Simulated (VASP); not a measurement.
# TaAl₃: convergence, self-consistent run

TaAl₃, P1 (no. 1), 32 atoms in the cell. PBEsol; PAW potentials Ta_pv, Al (PBE set). VASP 6.6.1.

Wanted: energy within 2 meV/atom; forces within 0.01 eV/Å.

What the run is for: forces in a large cell; Accuracy asked: standard; Cell repeated: 2 × 2 × 2.

POSCAR:
```
TaAl3
1.0
   -3.8412000000      3.8412000000      8.5402000000
    3.8412000000     -3.8412000000      8.5402000000
    3.8412000000      3.8412000000     -8.5402000000
Ta Al
8 24
Direct
    0.2481280000      0.2483090000     -0.0038110000
    0.2485610000      0.2435850000      0.4947370000
    0.2480420000      0.7525750000      0.0018170000
    0.2462880000      0.7525090000      0.5045860000
    0.7481470000      0.2521320000     -0.0037450000
    0.7467230000      0.2564250000      0.5012290000
    0.7556660000      0.7493750000      0.0033030000
    0.7507390000      0.7454890000      0.5055430000
    0.1254140000      0.3798580000      0.2530950000
    0.1242050000      0.3717250000      0.7494520000
    0.1256950000      0.8873380000      0.2581380000
    0.1283150000      0.8816820000      0.7582730000
    0.6240560000      0.3746870000      0.2540990000
    0.6190990000      0.3679290000      0.7397600000
    0.6270900000      0.8747490000      0.2588530000
[... 4 lines left out ...]
    0.3637280000      0.6188900000      0.7385620000
    0.8734060000      0.1213650000      0.2466180000
    0.8745310000      0.1208900000      0.7449190000
    0.8761490000      0.6291950000      0.2556500000
    0.8737500000      0.6247520000      0.7443120000
   -0.0045880000      0.0011680000     -0.0069220000
   -0.0074100000     -0.0020090000      0.4935990000
   -0.0079360000      0.4938770000     -0.0031420000
    0.0001180000      0.5021700000      0.5070230000
    0.5052910000      0.0056880000      0.0083050000
    0.4990430000      0.0055380000      0.5056020000
    0.5032960000      0.4981400000     -0.0022290000
    0.5055620000      0.5124140000      0.5115340000
```

The series start from Plane-wave cutoff (eV): 280; Projection operators (LREAL): Auto, ROPT -0.00025; Precision mode (PREC): Normal; Parallel layout: defaults; Program: vasp_std; Bands a block (NSIM): NSIM=4; Data layout and linear algebra: defaults. Each series keeps the choices made before it, and each single choice may use up half of a tolerance.

## Plane-wave cutoff (eV)

| Plane-wave cutoff (eV) | Energy less reference (meV/atom) | Forces, largest deviation (eV/Å) | SCF iterations | Time (s) |
|---|---|---|---|---|
| 220 | 10.0 | 0.014 | 17 | 10 |
| 240 | 9.3 | 0.007 | 17 | 10 |
| 280 | 5.4 | 0.006 | 17 | 8.5 |
| 310 | 2.7 | 0.006 | 17 | 15 |
| 380 (reference) | 0.0 | 0.000 | 17 | 13 |

## Projection operators (LREAL)

| Projection operators (LREAL) | Energy less reference (meV/atom) | Forces, largest deviation (eV/Å) | SCF iterations | Time (s) |
|---|---|---|---|---|
| Auto, ROPT -0.005 | -3.4 | 0.155 | 17 | 16 |
| Auto, ROPT -0.002 | 0.3 | 0.060 | 17 | 15 |
| Auto, ROPT -0.001 | 0.2 | 0.021 | 17 | 15 |
| Auto, ROPT -0.0005 | -0.4 | 0.004 | 17 | 14 |
| Auto, ROPT -0.00025 | -0.4 | 0.004 | 17 | 13 |
| Auto, ROPT -0.0001 | -0.3 | 0.001 | 17 | 16 |
| False (reference) | 0.0 | 0.000 | 17 | 18 |

## Precision mode (PREC)

| Precision mode (PREC) | Energy less reference (meV/atom) | Forces, largest deviation (eV/Å) | SCF iterations | Time (s) |
|---|---|---|---|---|
| SingleN | 0.4 | 0.007 | 17 | 14 |
| Normal | 0.0 | 0.006 | 17 | 14 |
| Accurate (reference) | 0.0 | 0.000 | 17 | 28 |

## Parallel layout

| Parallel layout | Energy less reference (meV/atom) | Forces, largest deviation (eV/Å) | SCF iterations | Time (s) |
|---|---|---|---|---|
| defaults | 0.0 | 0.000 | 17 | 28 |
| NCORE=2 | 0.0 | 0.000 | 17 | 24 |
| NCORE=4 | 0.0 | 0.000 | 17 | 21 |
| NCORE=8 | 0.0 | 0.000 | 17 | 21 |
| NPAR=2 | 0.0 | 0.000 | 17 | 25 |

## Program

| Program | Energy less reference (meV/atom) | Forces, largest deviation (eV/Å) | SCF iterations | Time (s) |
|---|---|---|---|---|
| vasp_std | 0.0 | 0.000 | 17 | 28 |
| vasp_gam | 0.0 | 0.000 | 17 | 22 |

## Bands a block (NSIM)

| Bands a block (NSIM) | Energy less reference (meV/atom) | Forces, largest deviation (eV/Å) | SCF iterations | Time (s) |
|---|---|---|---|---|
| NSIM=4 | 0.0 | 0.000 | 17 | 28 |
| NSIM=1 | 0.0 | 0.000 | 17 | 32 |
| NSIM=2 | 0.0 | 0.000 | 17 | 29 |
| NSIM=8 | 0.0 | 0.000 | 17 | 35 |
| NSIM=16 | 0.0 | 0.000 | 17 | 38 |

## Data layout and linear algebra

| Data layout and linear algebra | Energy less reference (meV/atom) | Forces, largest deviation (eV/Å) | SCF iterations | Time (s) |
|---|---|---|---|---|
| defaults | 0.0 | 0.000 | 17 | 28 |
| LPLANE=False | 0.0 | 0.000 | 17 | 35 |
| LSCALAPACK=False | 0.0 | 0.000 | 17 | 32 |
| LSCALU=True | 0.0 | 0.000 | 17 | 33 |

## Question

The rows run from the loosest to the tightest (no order: parallel layout, program, bands a block, data layout and linear algebra). For each series: choose the loosest value from which every tighter one stays within half of the tolerance; where there is no order, keep the first row unless others stay within half of the tolerance and take at least 30 % less time, and then take the fastest.

## Answer

- Plane-wave cutoff (eV): 380, the tightest run, since the next looser one is off by more than half of the tolerance (convergence isn't shown beyond it)
- Projection operators (LREAL): Auto, ROPT -0.0005
- Precision mode (PREC): Accurate, the last of the list; the one before it is off by more than half of the tolerance
- Parallel layout: defaults
- Program: vasp_std
- Bands a block (NSIM): NSIM=4
- Data layout and linear algebra: defaults

## All choices together

| Input | Energy less reference (meV/atom) | Forces, largest deviation (eV/Å) | Time (s) |
|---|---|---|---|
| the program's defaults (naive) | 8.6 | 0.022 | 4.2 |
| chosen settings | -0.4 | 0.002 | 28 |
| reference settings throughout | 0.0 | 0.000 | 24 |

The chosen settings stay within the tolerance of the reference run, but the reference itself isn't shown to be converged in: Plane-wave cutoff (eV).

## The input

INCAR:
```
ALGO = Normal ; EDIFF = 1E-6
ENCUT = 380 ; GGA = PS
GGA_COMPAT = F ; ISIF = 2
ISMEAR = 1 ; ISYM = 0
LASPH = T ; LCHARG = F
LREAL = Auto ; LWAVE = F
NELM = 120 ; NSIM = 4
PREC = Accurate ; ROPT = -0.0005 -0.0005
SIGMA = 0.1
```

KPOINTS:
```
k-points
0
Gamma
  1 1 1
```

Commands:
```
cat potpaw_PBE.64/Ta_pv/POTCAR potpaw_PBE.64/Al/POTCAR > POTCAR
mpirun -np 8 vasp_std > vasp.out
```

Limits: Only the k mesh 1 × 1 × 1 was run, so its error is untested.

The chosen input took VASP 6.6.1 28 s on 8 cores (AMD EPYC 7R43 (Zen 3)), a shared host.

## An input that fails: Gamma-only program on a mesh of k points

VASP's message: You are using the Gamma-point-only version with more than one k-point or some other non-Gamma k-point.

k mesh: 1 × 1 × 1 becomes 2 × 2 × 2.

Changes against the starting input:
```
- NELM = 120
+ NELM = 59
- vasp_std
+ vasp_gam
(KPOINTS)
-k-points
+Automatic mesh
-  1 1 1
+  2 2 2
+  0 0 0
```
